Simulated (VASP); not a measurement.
# NaNiO2: magnetic orders

Is NaNiO2 a ferromagnet or an antiferromagnet at this level? The start is a cell from a database of measured crystal structures.

Program: VASP 6.6.1. Level of theory: PBEsol, DFT+U (Ni d 6 eV), spin-polarised, from parallel moments; plane waves and PAW (Na_pv, Ni, O), in the first sound run; inputs show where later runs differ. Results are calculated unless marked as measured.

### Step 1. The structure

Symmetry: C2/m, No. 12, monoclinic system. Conventional cell: a = 5.330 Å, b = 2.860 Å, c = 5.590 Å, α = 90.00°, β = 110.50°, γ = 90.00°. Nearest to Na lie 6 O at 2.29 to 2.34 Å. Nearest to Ni lie 6 O at 1.95 to 2.17 Å. Nearest to O lie 3 Ni at 1.95 to 2.17 Å and 3 Na at 2.29 to 2.34 Å. Farther neighbours and most contacts between anions are not listed.

### Step 2. Magnetic order, 4 atoms, start order ferro

Each run starts from other signs of the moments at the same geometry and cutoff; gentle mixing helps it keep them. Any wave vector in a name is a fraction of the reciprocal vectors of the first cell as typed.

The input, INCAR:

```
SYSTEM = NaNiO2
PREC = Accurate
ENCUT = 480
EDIFF = 1E-06
NELM = 150
ISMEAR = -1
SIGMA = 0.05
LREAL = .FALSE.
ALGO = Normal
GGA = PS
NBANDS = 21
ISPIN = 2
MAGMOM = 0 2 0 0
LDAU = .TRUE.
LDAUTYPE = 2
LDAUL = -1 2 -1
LDAUU = 0 6 0
LDAUJ = 0 0 0
LDAUPRINT = 1
LASPH = .TRUE.
LMAXMIX = 4
LORBIT = 11
LWAVE = .FALSE.
LCHARG = .TRUE.
KPAR = 4
AMIX = 0.2
BMIX = 1E-04
AMIX_MAG = 0.8
BMIX_MAG = 1E-04
```

The input, POSCAR:

```
NaNiO2
1.0
    2.6650000000     -1.4300000000      0.0000000000
    2.6650000000      1.4300000000      0.0000000000
   -1.9576592612      0.0000000000      5.2359975379
Na Ni O
1 1 2
Direct
    0.5000000000      0.5000000000      0.5000000000
    0.0000000000      0.0000000000      0.0000000000
    0.2780000000      0.2780000000      0.7950000000
    0.7220000000      0.7220000000      0.2050000000
```

The input, KPOINTS:

```
Automatic mesh
0
Gamma
12 12 6
0 0 0
```

The projector-augmented-wave data sets are Na_pv, Ni and O (PBE family, release 64).

Launch:

```
$ mpirun -np 4 vasp_std
```

The log of the run:

```text
[banner, memory and clock lines left out]
running    4 mpi-ranks, on    1 nodes
 distrk:  each k-point on    1 cores,    4 groups
 distr:  one band on    1 cores,    1 groups

 POSCAR found type information on POSCAR NaNiO
 POSCAR found :  3 types and       4 ions
|                                                                             |
|               ----> ADVICE to this user running VASP <----                  |
|                                                                             |
|     You enforced a specific xc type in the INCAR file but a different       |
|     [... a line on the potential file left out ...]
|     I HOPE YOU KNOW WHAT YOU ARE DOING!                                     |
|                                                                             |

 LDA part: xc-table for (Slater+PW92), standard interpolation
 POSCAR, INCAR and KPOINTS ok, starting setup
 FFT: planning ... GRIDC
 FFT: planning ... GRID_SOFT
 FFT: planning ... GRID
 WAVECAR not read
 entering main loop
       N       E                     dE             d eps       ncg     rms          rms(c)
DAV:   1     0.263687393754E+03    0.26369E+03   -0.13925E+04 20588   0.168E+03
DAV:   2     0.226116903840E+01   -0.26143E+03   -0.24370E+03 21376   0.409E+02
DAV:   3    -0.242498919479E+02   -0.26511E+02   -0.26082E+02 24098   0.139E+02
DAV:   4    -0.248318250629E+02   -0.58193E+00   -0.58101E+00 22173   0.218E+01
DAV:   5    -0.248432411219E+02   -0.11416E-01   -0.11415E-01 24526   0.300E+00    0.264E+01
DAV:   6    -0.185009112452E+02    0.63423E+01   -0.21998E+01 27683   0.825E+01    0.213E+01
DAV:   7    -0.191055202370E+02   -0.60461E+00   -0.21411E+00 22725   0.190E+01    0.128E+01
DAV:   8    -0.194910889418E+02   -0.38557E+00   -0.66873E-01 24400   0.143E+01    0.808E+00
DAV:   9    -0.197802662977E+02   -0.28918E+00   -0.48862E-01 27925   0.136E+01    0.529E+00
DAV:  10    -0.198792570215E+02   -0.98991E-01   -0.86320E-02 24942   0.326E+00    0.333E+00
DAV:  11    -0.199607350315E+02   -0.81478E-01   -0.16646E-01 28059   0.106E+01    0.143E+00
DAV:  12    -0.199642591794E+02   -0.35241E-02   -0.36255E-02 22920   0.182E+00    0.109E+00
DAV:  13    -0.199684678832E+02   -0.42087E-02   -0.26656E-02 28343   0.193E+00    0.392E-01
DAV:  14    -0.199699113557E+02   -0.14435E-02   -0.29281E-03 24248   0.128E+00    0.201E-01
DAV:  15    -0.199703778724E+02   -0.46652E-03   -0.28517E-03 28133   0.424E-01    0.950E-02
DAV:  16    -0.199705026945E+02   -0.12482E-03   -0.29547E-04 28753   0.198E-01    0.585E-02
DAV:  17    -0.199705824346E+02   -0.79740E-04   -0.21659E-04 27854   0.150E-01    0.329E-02
DAV:  18    -0.199706390224E+02   -0.56588E-04   -0.25223E-04 27104   0.137E-01    0.172E-02
DAV:  19    -0.199706585645E+02   -0.19542E-04   -0.51748E-05 24946   0.579E-02    0.140E-02
DAV:  20    -0.199706818894E+02   -0.23325E-04   -0.13873E-04 21946   0.959E-02    0.998E-03
DAV:  21    -0.199706927531E+02   -0.10864E-04   -0.69795E-05 22462   0.639E-02    0.590E-03
DAV:  22    -0.199706967777E+02   -0.40246E-05   -0.15807E-05 17928   0.323E-02    0.484E-03
DAV:  23    -0.199707006271E+02   -0.38493E-05   -0.34820E-05 17275   0.481E-02    0.336E-03
DAV:  24    -0.199707021938E+02   -0.15667E-05   -0.15508E-05 16378   0.304E-02    0.239E-03
DAV:  25    -0.199707027519E+02   -0.55815E-06   -0.54490E-06 13253   0.188E-02
   1 F= -.19970703E+02 E0= -.19970076E+02  d E =-.125272E-02  mag=     0.9999
```

Elapsed: 3.8 min, on 4 MPI ranks of Intel Xeon Platinum 8488C (Sapphire Rapids), shared host; peak memory 1.6 GiB.

The logs omit lines about the potential files and the build; timing stands in the text.

From OUTCAR (step 2):

```text
ion  position               nearest neighbor table
   1  0.500  0.500  0.500-   3 2.29   3 2.29   4 2.29   4 2.29   3 2.34   4 2.34
   2  0.000  0.000  0.000-   4 1.95   4 1.95   3 1.95   3 1.95   3 2.17   4 2.17
   3  0.278  0.278  0.795-   2 1.95   2 1.95   2 2.17   1 2.29   1 2.29   1 2.34
   4  0.722  0.722  0.205-   2 1.95   2 1.95   2 2.17   1 2.29   1 2.29   1 2.34

  LATTYP: Found a base centered monoclinic cell.
 ALAT       =     5.3300000000
 B/A-ratio  =     0.5365853659
 C/A-ratio  =     1.0487804878
 COS(beta)  =    -0.3502073813

 Subroutine GETGRP returns: Found  4 space group operations
 (whereof  4 operations were pure point group operations)

The static configuration has the point symmetry C_2h.

 Found    242 irreducible k-points:

   k-points           NKPTS =    242   k-points in BZ     NKDIM =    242   number of bands    NBANDS=     21

   dimension x,y,z NGX =    24 NGY =   24 NGZ =   40
   dimension x,y,z NGXF=    48 NGYF=   48 NGZF=   80

   ENCUT  =  480.0 eV  35.28 Ry    5.94 a.u.   5.40  5.40  9.99*2*pi/ulx,y,z

   NELECT =      29.0000    total number of electrons

 k-points in reciprocal lattice and weights: Automatic mesh
   0.00000000  0.00000000  0.00000000       0.001
   0.08333333  0.00000000  0.00000000       0.005
   0.16666667  0.00000000 -0.00000000       0.005
   0.25000000  0.00000000 -0.00000000       0.005
   0.33333333  0.00000000 -0.00000000       0.005
   0.41666667  0.00000000  0.00000000       0.005
   0.50000000  0.00000000 -0.00000000       0.002
   0.08333333  0.08333333  0.00000000       0.002
   0.16666667  0.08333333  0.00000000       0.005
[...]
-0.41666667  0.41666667  0.50000000       0.002
   0.50000000  0.50000000  0.50000000       0.001

atom =   2  type =  2  l = 2

 onsite density matrix

spin component  1

  0.9067 -0.1238  0.0000  0.0000  0.0000
 -0.1238  0.7900  0.0000  0.0000  0.0000
  0.0000  0.0000  0.9865  0.0056  0.0014
  0.0000  0.0000  0.0056  1.0107 -0.0213
  0.0000  0.0000  0.0014 -0.0213  1.0095

spin component  2

  0.7775 -0.2867  0.0000  0.0000  0.0000
 -0.2867  0.5852  0.0000  0.0000  0.0000
  0.0000  0.0000  0.9824 -0.0316  0.0299
  0.0000  0.0000 -0.0316  0.5130  0.3757
  0.0000  0.0000  0.0299  0.3757  0.6907

 occupancies and eigenvectors

  o =  0.2133  v =  0.0000  0.0000  0.0000  0.0000  0.0000  0.0000  0.0000  0.0563  0.7828 -0.6197      0.0000  0.0000  0.0000  0.0000  0.0000  0.0000  0.0000  0.0000  0.0000  0.0000
  o =  0.3789  v =  0.0000  0.0000  0.0000  0.0000  0.0000 -0.5840 -0.8118  0.0000  0.0000  0.0000      0.0000  0.0000  0.0000  0.0000  0.0000  0.0000  0.0000  0.0000  0.0000  0.0000
  o =  0.7115  v = -0.5356 -0.8445  0.0000  0.0000  0.0000  0.0000  0.0000  0.0000  0.0000  0.0000      0.0000  0.0000  0.0000  0.0000  0.0000  0.0000  0.0000  0.0000  0.0000  0.0000
  o =  0.9822  v =  0.0000  0.0000  0.0000  0.0000  0.0000  0.0000  0.0000 -0.8226  0.3881  0.4156      0.0000  0.0000  0.0000  0.0000  0.0000  0.0000  0.0000  0.0000  0.0000  0.0000
  o =  0.9825  v =  0.0000  0.0000  0.7874 -0.4642 -0.4056  0.0000  0.0000  0.0000  0.0000  0.0000      0.0000  0.0000  0.0000  0.0000  0.0000  0.0000  0.0000  0.0000  0.0000  0.0000
  o =  0.9838  v =  0.0000  0.0000  0.0000  0.0000  0.0000 -0.8118  0.5840  0.0000  0.0000  0.0000      0.0000  0.0000  0.0000  0.0000  0.0000  0.0000  0.0000  0.0000  0.0000  0.0000
  o =  0.9852  v = -0.8445  0.5356  0.0000  0.0000  0.0000  0.0000  0.0000  0.0000  0.0000  0.0000      0.0000  0.0000  0.0000  0.0000  0.0000  0.0000  0.0000  0.0000  0.0000  0.0000
  o =  0.9905  v =  0.0000  0.0000  0.0000  0.0000  0.0000  0.0000  0.0000  0.5659  0.4863  0.6658      0.0000  0.0000  0.0000  0.0000  0.0000  0.0000  0.0000  0.0000  0.0000  0.0000
  o =  0.9926  v =  0.0000  0.0000  0.6125  0.5152  0.5995  0.0000  0.0000  0.0000  0.0000  0.0000      0.0000  0.0000  0.0000  0.0000  0.0000  0.0000  0.0000  0.0000  0.0000  0.0000
  o =  1.0316  v =  0.0000  0.0000 -0.0693 -0.7205  0.6900  0.0000  0.0000  0.0000  0.0000  0.0000      0.0000  0.0000  0.0000  0.0000  0.0000  0.0000  0.0000  0.0000  0.0000  0.0000

 average (electrostatic) potential at core
       1 -43.3460       2 -87.3353       3 -70.4655       4 -70.4655

 E-fermi :   3.7810

 spin component 1
 k-point     1 :       0.0000    0.0000    0.0000
  band No.  band energies     occupation
    ...
     11       1.0232      1.00000
     12       2.6590      1.00000
     13       2.8479      1.00000
     14       2.9676      1.00000
     15       3.6724      0.89774
     16       4.8076      0.00000
     17       8.2384      0.00000
     18      12.0386      0.00000
     19      14.2445      0.00000
     20      19.7665      0.00000
    ...

 k-point     2 :       0.0833    0.0000    0.0000
  band No.  band energies     occupation
    ...
     11       0.9862      1.00000
     12       2.5484      1.00000
     13       2.7064      1.00000
     14       2.9515      1.00000
     15       3.5811      0.98199
     16       4.6229      0.00000
     17       8.6146      0.00000
     18      12.3325      0.00000
     19      14.3055      0.00000
     20      19.6529      0.00000
    ...

 k-point     3 :       0.1667    0.0000   -0.0000
  band No.  band energies     occupation
    ...
     11       0.8479      1.00000
     12       2.0186      1.00000
     13       2.6568      1.00000
     14       2.9257      1.00000
     15       3.3155      0.99991
     16       4.2637      0.00006
     17       9.5203      0.00000
     18      13.0132      0.00000
     19      14.4815      0.00000
     20      18.6547      0.00000
    ...

 k-point     4 :       0.2500    0.0000   -0.0000
  band No.  band energies     occupation
    ...
     11       0.6318      1.00000
     12       1.6229      1.00000
     13       2.3280      1.00000
     14       2.5698      1.00000
     15       3.2339      0.99998
     16       4.1044      0.00155
     17      10.6257      0.00000
     18      13.6012      0.00000
     19      14.7774      0.00000
     20      17.3381      0.00000
    ...

 k-point     5 :       0.3333    0.0000   -0.0000
  band No.  band energies     occupation
    ...
     11       0.5333      1.00000
     12       1.1132      1.00000
     13       1.8139      1.00000
     14       2.1750      1.00000
     15       3.3137      0.99991
     16       4.1477      0.00065
     17      11.7467      0.00000
     18      13.7248      0.00000
     19      15.0450      0.00000
     20      16.2013      0.00000
    ...

 k-point     6 :       0.4167    0.0000    0.0000
  band No.  band energies     occupation
    ...
     11       0.2883      1.00000
     12       0.7159      1.00000
     13       1.4172      1.00000
     14       1.8821      1.00000
     15       3.3779      0.99968
     16       4.2470      0.00009
     17      12.7738      0.00000
     18      13.5783      0.00000
     19      15.0274      0.00000
     20      15.3386      0.00000
    ...

  Total       -1.7401268     -2.3266904     -1.9530273      0.0000000      0.0000000     -0.6912683
  in kB      -69.8600337    -93.4085210    -78.4072482      0.0000000      0.0000000    -27.7520175
  external PRESSURE =     -80.5586010 kB  Pullay stress =       0.0000000 kB

  energy-cutoff  :      480.00
  volume of cell :       39.91
      direct lattice vectors                 reciprocal lattice vectors
     2.665000000 -1.430000000  0.000000000     0.187617261 -0.349650350  0.070147219
     2.665000000  1.430000000  0.000000000     0.187617261  0.349650350  0.070147219
    -1.957659261  0.000000000  5.235997538     0.000000000  0.000000000  0.190985575

 POSITION                                       TOTAL-FORCE (eV/Angst)
 -----------------------------------------------------------------------------------
      1.68617      0.00000      2.61800         0.000000      0.000000      0.000000
      0.00000      0.00000      0.00000         0.000000     -0.000000      0.000000
     -0.07460      0.00000      4.16262         0.405000     -0.000000      1.158411
      3.44694      0.00000      1.07338        -0.405000     -0.000000     -1.158411
 -----------------------------------------------------------------------------------
    total drift:                                0.000000      0.000000      0.000000

  FREE ENERGIE OF THE ION-ELECTRON SYSTEM (eV)
  ---------------------------------------------------
  free  energy   TOTEN  =       -19.9707027519 eV

  energy  without entropy=      -19.9694500337  energy(sigma->0) =      -19.97007639

 total charge
# of ion       s       p       d       tot
------------------------------------------
    1        0.072   6.014   0.000   6.086
    2        0.407   0.557   8.222   9.186
    3        1.563   3.385   0.000   4.947
    4        1.563   3.385   0.000   4.947
--------------------------------------------------
tot          3.605  13.341   8.222  25.168

 magnetization (x)
# of ion       s       p       d       tot
------------------------------------------
    1        0.002   0.000   0.000   0.002
    2        0.010   0.008   1.154   1.172
    3        0.004  -0.074   0.000  -0.070
    4        0.004  -0.074   0.000  -0.070
--------------------------------------------------
tot          0.021  -0.141   1.154   1.035

[... 6 further parts left out ...]
```

The cell holds one magnetic atom, so no antiferromagnetic order fits into it. The gap is read on the k-mesh alone, so it is an upper bound where the band edges lie off the mesh. The PAW data sets were made with PBE, which is usual practice but a small mismatch for other functionals.

Numbers from this step:

```yaml
electronic_cycles: 25
electrons: 29
free_energy_toten: -19.97 eV
energy_at_zero_smearing: -19.97 eV
fermi_energy: 3.781 eV
moment_of_the_cell_from_the_last_line_of_the_log: 0.9999 μB
metallic: no
gap_on_the_k_mesh: 0.1100 eV
least_direct_gap_on_the_k_mesh: 0.5248 eV
```

Spin moment in the PAW sphere by atom:

```csv
atom,spin moment in the PAW sphere (μB)
Na1,0.00
Ni2,1.17
O3,-0.07
O4,-0.07
```

Force by atom:

```csv
atom,x (eV/Å),y (eV/Å),z (eV/Å),size
Na1,0.00,0.00,0.00,0.00
Ni2,0.00,0.00,0.00,0.00
O3,0.41,0.00,1.16,1.23
O4,-0.41,0.00,-1.16,1.23
```

Spin density in the ac plane of the conventional cell at fractional y = 0.000, with atoms of Na and Ni and O within 0.2 Å of it.

Values in e/Å³, 15 rows by 15 columns, each cell a mean:
```
 1.6  1.0  0.1  0.0  0.0  0.0  0.0  0.0  0.0  0.0  0.0  0.0  0.0  0.3  1.2
 0.4  0.2  0.0  0.0  0.0 -0.1  0.0  0.0  0.0  0.0  0.0  0.0  0.0  0.1  0.2
 0.0  0.0  0.0  0.1  0.0 -0.1  0.0  0.0  0.0  0.0  0.0  0.0  0.0  0.0  0.0
 0.0  0.0  0.0 -0.1  0.0  0.0  0.0  0.0  0.0  0.0  0.0  0.0  0.0  0.0  0.0
 0.0  0.0  0.0 -0.1  0.0  0.0  0.0  0.0  0.0  0.0  0.0  0.0  0.0  0.0  0.0
 0.0  0.0  0.0  0.0  0.0  0.0  0.0  0.0  0.0  0.0  0.0  0.0  0.0  0.0  0.0
 0.0  0.0  0.0  0.0  0.0  0.0  0.0  0.0  0.0  0.0  0.0  0.0  0.0  0.0  0.0
 0.0  0.0  0.0  0.0  0.0  0.0  0.0  0.0  0.0  0.0  0.0  0.0  0.0  0.0  0.0
 0.0  0.0  0.0  0.0  0.0  0.0  0.0  0.0  0.0  0.0  0.0  0.0  0.0  0.0  0.0
 0.0  0.0  0.0  0.0  0.0  0.0  0.0  0.0  0.0  0.0  0.0  0.0  0.0  0.0  0.0
 0.0  0.0  0.0  0.0  0.0  0.0  0.0  0.0  0.0  0.0  0.0 -0.1 -0.1  0.0  0.0
 0.0  0.0  0.0  0.0  0.0  0.0  0.0  0.0  0.0  0.0 -0.1 -0.1  0.0  0.0  0.0
 0.0  0.0  0.0  0.0  0.0  0.0  0.0  0.0  0.0 -0.1 -0.1  0.1  0.0  0.0  0.1
 0.7  0.4  0.0  0.0  0.0  0.0  0.0  0.0  0.0  0.0  0.0  0.0  0.0  0.2  0.9
 1.9  0.9  0.1  0.0  0.0  0.0  0.0  0.0  0.0  0.0  0.0  0.0  0.0  0.5  1.7
```
Columns run along a (5.3 Å), rows up along c (5.6 Å), edges of the conventional cell, whose origin can differ from the input's. Atoms in or near the plane, at fractional coordinates: Na at (0.50, 0.50), Ni at (0.00, 0.00), O at (0.28, 0.80), O at (0.72, 0.20).

Valence density in the ac plane of the conventional cell at fractional y = 0.000, with atoms of Na and Ni and O within 0.2 Å of it. It is the smooth field of the valence electrons, not physical close to the nuclei.

Ten even steps from '_' (0 e/Å³) to '@' (12 e/Å³), each cell a mean:
```
##::______________________::##
..____..::::______________..::
____..--++--__________________
____..==++::__________________
______....____________________
______________....____________
____________..++++..__________
____________==%%**..__________
____________::==..____________
______________________________
____________________::--..____
__________________..++++::____
__________________::==--..____
==--________________..______::
@@++..____________________..##
```
Columns run along a (5.3 Å), rows up along c (5.6 Å), edges of the conventional cell, whose origin can differ from the input's. Atoms in or near the plane, at fractional coordinates: Na at (0.50, 0.50), Ni at (0.00, 0.00), O at (0.28, 0.80), O at (0.72, 0.20).

The largest moment at the end is 1.17 μB, and the moments of the cell sum to 1.00 μB.

(Part 1 of 3 ends here.)

[Lines on the potential files, build, host, timing and source positions are cut from VASP's logs without a mark.]

[Logs are printed without paths, hosts, clocks, repeated set-up lines and the standing remarks that a program may print on its own settings, such as how far it seeks lower states.]

[Hosts, paths, dates, database ids (printed as entryN), source tags and the programs' standing remarks are cut or masked in the printed files.]

[Runs that stopped without an error message from VASP are left out.]

[In band tables of VASP the shares of atoms and orbitals are scaled to a sum of 1 inside the atoms' spheres.]
